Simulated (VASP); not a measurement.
# NaNiO2: cell size against the level of theory

Wanted: equilibrium cells of NaNiO2 at many levels, with their cost. The levels: LDA, PBEsol, r2SCAN, r2SCAN + rVV10, vdW-DF-cx, rev-vdW-DF2, PBEsol + D3(BJ) and optB86b-vdW. The start is a computed cell from the Materials Project.

Method: LDA, DFT+U (Ni d 4 eV), spin-polarised from a ferromagnetic start (one magnetic atom a cell); plane waves and PAW (Na_pv, Ni, O), in the first sound run; inputs show where later runs differ, in VASP 6.6.1.

**1. Starting point**

Symmetry: R-3m, No. 166, trigonal system. Conventional cell: a = 2.945 Å, b = 2.945 Å, c = 15.519 Å, α = 90.00°, β = 90.00°, γ = 120.00°. Nearest to Na lie 6 O at 2.33 Å. Nearest to Ni lie 6 O at 1.97 Å. O has 3 Ni at 1.97 Å and 3 Na at 2.33 Å nearest. Farther neighbours and most contacts between anions are not listed.

Structure file:

```
Na Ni O
1.0
     1.47259    0.85020    5.17285
    -1.47259    0.85020    5.17285
     0.00000   -1.70040    5.17285
Na Ni O
1 1 2
Direct
  0.50000 0.50000 0.50000
  0.00000 0.00000 0.00000
  0.26897 0.26897 0.26897
  0.73103 0.73103 0.73103
```

**2. Magnetic order: ferromagnetic**

The properties of a magnet depend on its order, so a few collinear patterns are compared first on the cell as listed, beginning with all moments parallel. LDA, the lowest rung, knows the local density alone. A Hubbard U penalises fractional filling of the localised shell, which semilocal functionals favour.

INCAR reads:

```
SYSTEM = NaNiO2
PREC = Accurate
ENCUT = 520
EDIFF = 1E-06
NELM = 100
ISMEAR = -1
SIGMA = 0.05
LREAL = .FALSE.
ALGO = Normal
GGA = CA
NBANDS = 23
ISPIN = 2
MAGMOM = 0 1 0 0
LDAU = .TRUE.
LDAUTYPE = 2
LDAUL = -1 2 -1
LDAUU = 0 4 0
LDAUJ = 0 0 0
LDAUPRINT = 1
LASPH = .TRUE.
LMAXMIX = 4
LORBIT = 11
LWAVE = .FALSE.
LCHARG = .FALSE.
KPAR = 8
ISIF = 2
```

POSCAR reads:

```
NaNiO2
1.0
    1.4725919176      0.8502013400      5.1728483878
   -1.4725919176      0.8502013400      5.1728483878
    0.0000000000     -1.7004026800      5.1728483878
Na Ni O
1 1 2
Direct
    0.5000000000      0.5000000000      0.5000000000
    0.0000000000      0.0000000000      0.0000000000
    0.2689656700      0.2689656700      0.2689656700
    0.7310343300      0.7310343300      0.7310343300
```

KPOINTS reads:

```
Automatic mesh
0
Gamma
9 9 9
0 0 0
```

The projector-augmented-wave data sets are Na_pv, Ni and O (PBE family, release 64).

Launch:

```
$ mpirun -np 8 vasp_std
```

Log:

```text
[banner, memory and clock lines left out]
running    8 mpi-ranks, on    1 nodes
 distrk:  each k-point on    1 cores,    8 groups
 distr:  one band on    1 cores,    1 groups

 POSCAR found type information on POSCAR NaNiO
 POSCAR found :  3 types and       4 ions
|                                                                             |
|           W    W    AA    RRRRR   N    N  II  N    N   GGGG   !!!           |
|           W    W   A  A   R    R  NN   N  II  NN   N  G    G  !!!           |
|           W    W  A    A  R    R  N N  N  II  N N  N  G       !!!           |
|           W WW W  AAAAAA  RRRRR   N  N N  II  N  N N  G  GGG   !            |
|           WW  WW  A    A  R   R   N   NN  II  N   NN  G    G                |
|           W    W  A    A  R    R  N    N  II  N    N   GGGG   !!!           |
|                                                                             |
|     For optimal performance we recommend to set                             |
|       NCORE = 2 up to number-of-cores-per-socket                            |
|     NCORE specifies how many cores store one orbital (NPAR=cpu/NCORE).      |
|     This setting can greatly improve the performance of VASP for DFT.       |
|     The default, NCORE=1 might be grossly inefficient on modern             |
|     multi-core architectures or massively parallel machines. Do your        |
|     Unfortunately you need to use the default for GW and RPA                |
|     calculations (for HF NCORE is supported but not extensively tested      |
|     yet).                                                                   |
|                                                                             |

|                                                                             |
|               ----> ADVICE to this user running VASP <----                  |
|                                                                             |
|     You enforced a specific xc type in the INCAR file but a different       |
|     [... a line on the potential file left out ...]
|     I HOPE YOU KNOW WHAT YOU ARE DOING!                                     |
|                                                                             |

 LDA part: xc-table for (Slater(with rela. corr.)+CA(PZ))
 , standard interpolation
 POSCAR, INCAR and KPOINTS ok, starting setup
 FFT: planning ... GRIDC
 FFT: planning ... GRID_SOFT
 FFT: planning ... GRID
 WAVECAR not read
 entering main loop
       N       E                     dE             d eps       ncg     rms          rms(c)
DAV:   1     0.266416245378E+03    0.26642E+03   -0.14418E+04  7932   0.166E+03
DAV:   2    -0.183792190867E+01   -0.26825E+03   -0.24712E+03  8366   0.405E+02
DAV:   3    -0.264690390919E+02   -0.24631E+02   -0.24224E+02  9311   0.127E+02
DAV:   4    -0.269304789772E+02   -0.46144E+00   -0.46064E+00  8919   0.185E+01
DAV:   5    -0.269404112106E+02   -0.99322E-02   -0.99316E-02  9913   0.259E+00    0.236E+01
DAV:   6    -0.276861588628E+02   -0.74575E+00   -0.11576E+02 11121   0.113E+02    0.324E+01
DAV:   7    -0.221138314465E+02    0.55723E+01   -0.30366E+01  9133   0.772E+01    0.716E+00
DAV:   8    -0.223173854239E+02   -0.20355E+00   -0.15720E+00  8846   0.926E+00    0.483E+00
DAV:   9    -0.223320866511E+02   -0.14701E-01   -0.69767E-02 12450   0.511E+00    0.147E+00
DAV:  10    -0.223401407367E+02   -0.80541E-02   -0.33367E-02 11336   0.216E+00    0.332E-01
DAV:  11    -0.223414638305E+02   -0.13231E-02   -0.54427E-03  9936   0.743E-01    0.144E-01
DAV:  12    -0.223416574003E+02   -0.19357E-03   -0.48240E-04 10410   0.267E-01    0.908E-02
DAV:  13    -0.223416912297E+02   -0.33829E-04   -0.70065E-05 10186   0.913E-02    0.337E-02
DAV:  14    -0.223416963021E+02   -0.50724E-05   -0.14980E-05 11154   0.575E-02    0.105E-02
DAV:  15    -0.223416966868E+02   -0.38473E-06   -0.20663E-06  6721   0.323E-02
   1 F= -.22341697E+02 E0= -.22333062E+02  d E =-.172688E-01  mag=     1.0001
```

Elapsed: 38 s, on 8 MPI ranks of Intel Xeon 6975P-C (Granite Rapids), shared host; peak memory 2.4 GiB.

The logs omit lines about the potential files and the build; timing stands in the text.

OUTCAR, selected parts (step 2):

```text
ion  position               nearest neighbor table
   1  0.500  0.500  0.500-   3 2.33   4 2.33   3 2.33   3 2.33   4 2.33   4 2.33
   2  0.000  0.000  0.000-   4 1.97   3 1.97   4 1.97   4 1.97   3 1.97   3 1.97
   3  0.269  0.269  0.269-   2 1.97   2 1.97   2 1.97   1 2.33   1 2.33   1 2.33
   4  0.731  0.731  0.731-   2 1.97   2 1.97   2 1.97   1 2.33   1 2.33   1 2.33

  LATTYP: Found a trigonal (rhomboedric) cell.
 ALAT       =     5.4451565375
 COS(alpha) =     0.8537236611

 Subroutine GETGRP returns: Found 12 space group operations
 (whereof 12 operations were pure point group operations)

The static configuration has the point symmetry D_3d.

 Found     85 irreducible k-points:

   k-points           NKPTS =     85   k-points in BZ     NKDIM =     85   number of bands    NBANDS=     23

   dimension x,y,z NGX =    40 NGY =   40 NGZ =   40
   dimension x,y,z NGXF=    80 NGYF=   80 NGZF=   80

   ENCUT  =  520.0 eV  38.22 Ry    6.18 a.u.  10.12 10.12 10.12*2*pi/ulx,y,z

   NELECT =      29.0000    total number of electrons

 k-points in reciprocal lattice and weights: Automatic mesh
   0.00000000  0.00000000  0.00000000       0.001
   0.11111111  0.00000000  0.00000000       0.008
   0.22222222  0.00000000  0.00000000       0.008
   0.33333333  0.00000000  0.00000000       0.008
   0.44444444  0.00000000  0.00000000       0.008
   0.11111111  0.11111111  0.00000000       0.008
   0.22222222  0.11111111 -0.00000000       0.016
   0.33333333  0.11111111  0.00000000       0.016
   0.44444444  0.11111111  0.00000000       0.016
[...]
0.44444444  0.44444444  0.44444444       0.003
  -0.44444444  0.44444444  0.44444444       0.008

atom =   2  type =  2  l = 2

 onsite density matrix

spin component  1

  0.9462 -0.0000 -0.0000 -0.0498  0.0000
 -0.0000  0.8965  0.0000  0.0000 -0.0498
 -0.0000  0.0000  0.9776  0.0000 -0.0000
 -0.0498  0.0000  0.0000  0.8965  0.0000
  0.0000 -0.0498 -0.0000  0.0000  0.9462

spin component  2

  0.7387  0.0000  0.0000 -0.2989 -0.0000
  0.0000  0.6052  0.0000 -0.0000 -0.2989
  0.0000  0.0000  0.9747  0.0000 -0.0000
 -0.2989 -0.0000  0.0000  0.6052 -0.0000
 -0.0000 -0.2989 -0.0000 -0.0000  0.7387

 occupancies and eigenvectors

  o =  0.3657  v =  0.0000  0.0000  0.0000  0.0000  0.0000  0.0000 -0.7804 -0.0000  0.0000 -0.6253      0.0000  0.0000  0.0000  0.0000  0.0000  0.0000  0.0000  0.0000  0.0000  0.0000
  o =  0.3657  v =  0.0000  0.0000  0.0000  0.0000  0.0000  0.6253  0.0000  0.0000  0.7804  0.0000      0.0000  0.0000  0.0000  0.0000  0.0000  0.0000  0.0000  0.0000  0.0000  0.0000
  o =  0.8657  v =  0.0000 -0.8505 -0.0000  0.0000 -0.5260  0.0000  0.0000  0.0000  0.0000  0.0000      0.0000  0.0000  0.0000  0.0000  0.0000  0.0000  0.0000  0.0000  0.0000  0.0000
  o =  0.8657  v =  0.5260  0.0000  0.0000  0.8505 -0.0000  0.0000  0.0000  0.0000  0.0000  0.0000      0.0000  0.0000  0.0000  0.0000  0.0000  0.0000  0.0000  0.0000  0.0000  0.0000
  o =  0.9747  v =  0.0000  0.0000  0.0000  0.0000  0.0000  0.0000  0.0000 -1.0000 -0.0000 -0.0000      0.0000  0.0000  0.0000  0.0000  0.0000  0.0000  0.0000  0.0000  0.0000  0.0000
  o =  0.9770  v =  0.0000 -0.5260  0.0000  0.0000  0.8505  0.0000  0.0000  0.0000  0.0000  0.0000      0.0000  0.0000  0.0000  0.0000  0.0000  0.0000  0.0000  0.0000  0.0000  0.0000
  o =  0.9770  v = -0.8505  0.0000  0.0000  0.5260 -0.0000  0.0000  0.0000  0.0000  0.0000  0.0000      0.0000  0.0000  0.0000  0.0000  0.0000  0.0000  0.0000  0.0000  0.0000  0.0000
  o =  0.9776  v =  0.0000  0.0000  1.0000 -0.0000 -0.0000  0.0000  0.0000  0.0000  0.0000  0.0000      0.0000  0.0000  0.0000  0.0000  0.0000  0.0000  0.0000  0.0000  0.0000  0.0000
  o =  0.9782  v =  0.0000  0.0000  0.0000  0.0000  0.0000  0.0000  0.6253  0.0000 -0.0000 -0.7804      0.0000  0.0000  0.0000  0.0000  0.0000  0.0000  0.0000  0.0000  0.0000  0.0000
  o =  0.9782  v =  0.0000  0.0000  0.0000  0.0000  0.0000  0.7804 -0.0000 -0.0000 -0.6253  0.0000      0.0000  0.0000  0.0000  0.0000  0.0000  0.0000  0.0000  0.0000  0.0000  0.0000

 average (electrostatic) potential at core
       1 -43.0394       2 -86.5128       3 -70.2748       4 -70.2748

 E-fermi :   4.2251

 spin component 1
 k-point     1 :       0.0000    0.0000    0.0000
  band No.  band energies     occupation
    ...
     10       0.6925      1.00000
     11       2.0671      1.00000
     12       2.6271      1.00000
     13       2.7399      1.00000
     14       2.7399      1.00000
     15       4.7859      0.00001
     16       4.7859      0.00001
     17       8.2914      0.00000
     18      12.2652      0.00000
     19      14.3068      0.00000
    ...

 k-point     2 :       0.1111    0.0000    0.0000
  band No.  band energies     occupation
    ...
     10       0.5769      1.00000
     11       1.8506      1.00000
     12       2.5140      1.00000
     13       2.7465      1.00000
     14       2.7512      1.00000
     15       4.4001      0.02934
     16       4.7199      0.00005
     17       8.8592      0.00000
     18      12.7372      0.00000
     19      14.4971      0.00000
    ...

 k-point     3 :       0.2222    0.0000    0.0000
  band No.  band energies     occupation
    ...
     11       1.4884      1.00000
     12       2.3182      1.00000
     13       2.5968      1.00000
     14       2.7469      1.00000
     15       3.7275      0.99995
     16       4.6367      0.00027
     17      10.1088      0.00000
     18      13.5844      0.00000
     19      15.0034      0.00000
     20      17.6783      0.00000
    ...

 k-point     4 :       0.3333    0.0000    0.0000
  band No.  band energies     occupation
    ...
     11       1.3748      1.00000
     12       1.6347      1.00000
     13       2.1403      1.00000
     14       2.3176      1.00000
     15       3.7864      0.99985
     16       4.6577      0.00017
     17      11.4998      0.00000
     18      13.8536      0.00000
     19      15.5036      0.00000
     20      16.1067      0.00000
    ...

 k-point     5 :       0.4444    0.0000    0.0000
  band No.  band energies     occupation
    ...
     11       0.9717      1.00000
     12       1.4058      1.00000
     13       1.5249      1.00000
     14       1.8895      1.00000
     15       4.0127      0.98592
     16       4.7092      0.00006
     17      12.7659      0.00000
     18      13.6329      0.00000
     19      14.9056      0.00000
     20      15.6190      0.00000
    ...

 k-point     6 :       0.1111    0.1111    0.0000
  band No.  band energies     occupation
    ...
     10       0.5770      1.00000
     11       1.8518      1.00000
     12       2.4558      1.00000
     13       2.7354      1.00000
     14       2.7706      1.00000
     15       4.4172      0.02101
     16       4.7312      0.00004
     17       8.8877      0.00000
     18      12.7177      0.00000
     19      14.4844      0.00000
    ...

  Total       -2.3831905     -2.3831905     -1.8003193      0.0000000     -0.0000000      0.0000000
  in kB      -98.2616717    -98.2616717    -74.2292226      0.0000000     -0.0000000      0.0000000
  external PRESSURE =     -90.2508553 kB  Pullay stress =       0.0000000 kB

  energy-cutoff  :      520.00
  volume of cell :       38.86
      direct lattice vectors                 reciprocal lattice vectors
     1.472591918  0.850201340  5.172848388     0.339537379  0.196031997  0.064439030
    -1.472591918  0.850201340  5.172848388    -0.339537379  0.196031997  0.064439030
     0.000000000 -1.700402680  5.172848388     0.000000000 -0.392063994  0.064439030

 POSITION                                       TOTAL-FORCE (eV/Angst)
 -----------------------------------------------------------------------------------
      0.00000      0.00000      7.75927        -0.000000      0.000000     -0.000000
      0.00000      0.00000      0.00000         0.000000      0.000000     -0.000000
      0.00000      0.00000      4.17396         0.000000     -0.000000      0.486360
      0.00000      0.00000     11.34459         0.000000      0.000000     -0.486360
 -----------------------------------------------------------------------------------
    total drift:                                0.000000     -0.000000      0.000000

  FREE ENERGIE OF THE ION-ELECTRON SYSTEM (eV)
  ---------------------------------------------------
  free  energy   TOTEN  =       -22.3416966868 eV

  energy  without entropy=      -22.3244279064  energy(sigma->0) =      -22.33306230

 total charge
# of ion       s       p       d       tot
------------------------------------------
    1        0.075   6.014   0.000   6.089
    2        0.424   0.604   8.293   9.321
    3        1.553   3.379   0.000   4.932
    4        1.553   3.379   0.000   4.932
--------------------------------------------------
tot          3.604  13.376   8.293  25.273

 magnetization (x)
# of ion       s       p       d       tot
------------------------------------------
    1        0.005   0.004   0.000   0.008
    2        0.002   0.005   1.001   1.008
    3        0.011  -0.024   0.000  -0.013
    4        0.011  -0.024   0.000  -0.013
--------------------------------------------------
tot          0.029  -0.039   1.001   0.990

[... 6 further parts left out ...]
```

The PAW data sets were made with PBE, though LDA sets exist; this is a small mismatch. At this level the cell is under a tension of 9.0 GPa, so at these settings it is away from equilibrium.

This step gave:

```yaml
scf_cycles: 15
electrons: 29
bands: 23
irreducible_k_points: 85
symmetry_operations: 12
free_energy_toten: -22.34 eV
energy_at_zero_smearing: -22.33 eV
fermi_energy: 4.225 eV
pressure: -9.025 GPa
moment_of_the_cell_from_the_last_line_of_the_log: 1.000 μB
metallic: yes
```

Spin moment in the PAW sphere by atom:

```
atom  spin moment in the PAW sphere (μB)
 Na1                                0.01
 Ni2                                1.01
  O3                               -0.01
  O4                               -0.01
```

Force by atom:

```
atom  x (eV/Å)  y (eV/Å)  z (eV/Å)   size
 Na1     0.000     0.000     0.000  0.000
 Ni2     0.000     0.000     0.000  0.000
  O3     0.000     0.000     0.486  0.486
  O4     0.000     0.000    -0.486  0.486
```

The run ends ferromagnetic with a largest moment of 1.01 μB, and the mesh shows no gap.

[end of part 1 of 7]

[Lines on the potential files, build, host, timing and source positions are cut from VASP's logs without a mark.]

[Logs are printed without paths, hosts, clocks, repeated set-up lines and the standing remarks that a program may print on its own settings, such as how far it seeks lower states.]

[Hosts, paths, dates, database ids (printed as entryN), source tags and the programs' standing remarks are cut or masked in the printed files.]

[A measured line is paired with the nearest computed mode of its activity, which favours agreement.]

[In band tables of VASP the shares of atoms and orbitals are scaled to a sum of 1 inside the atoms' spheres.]
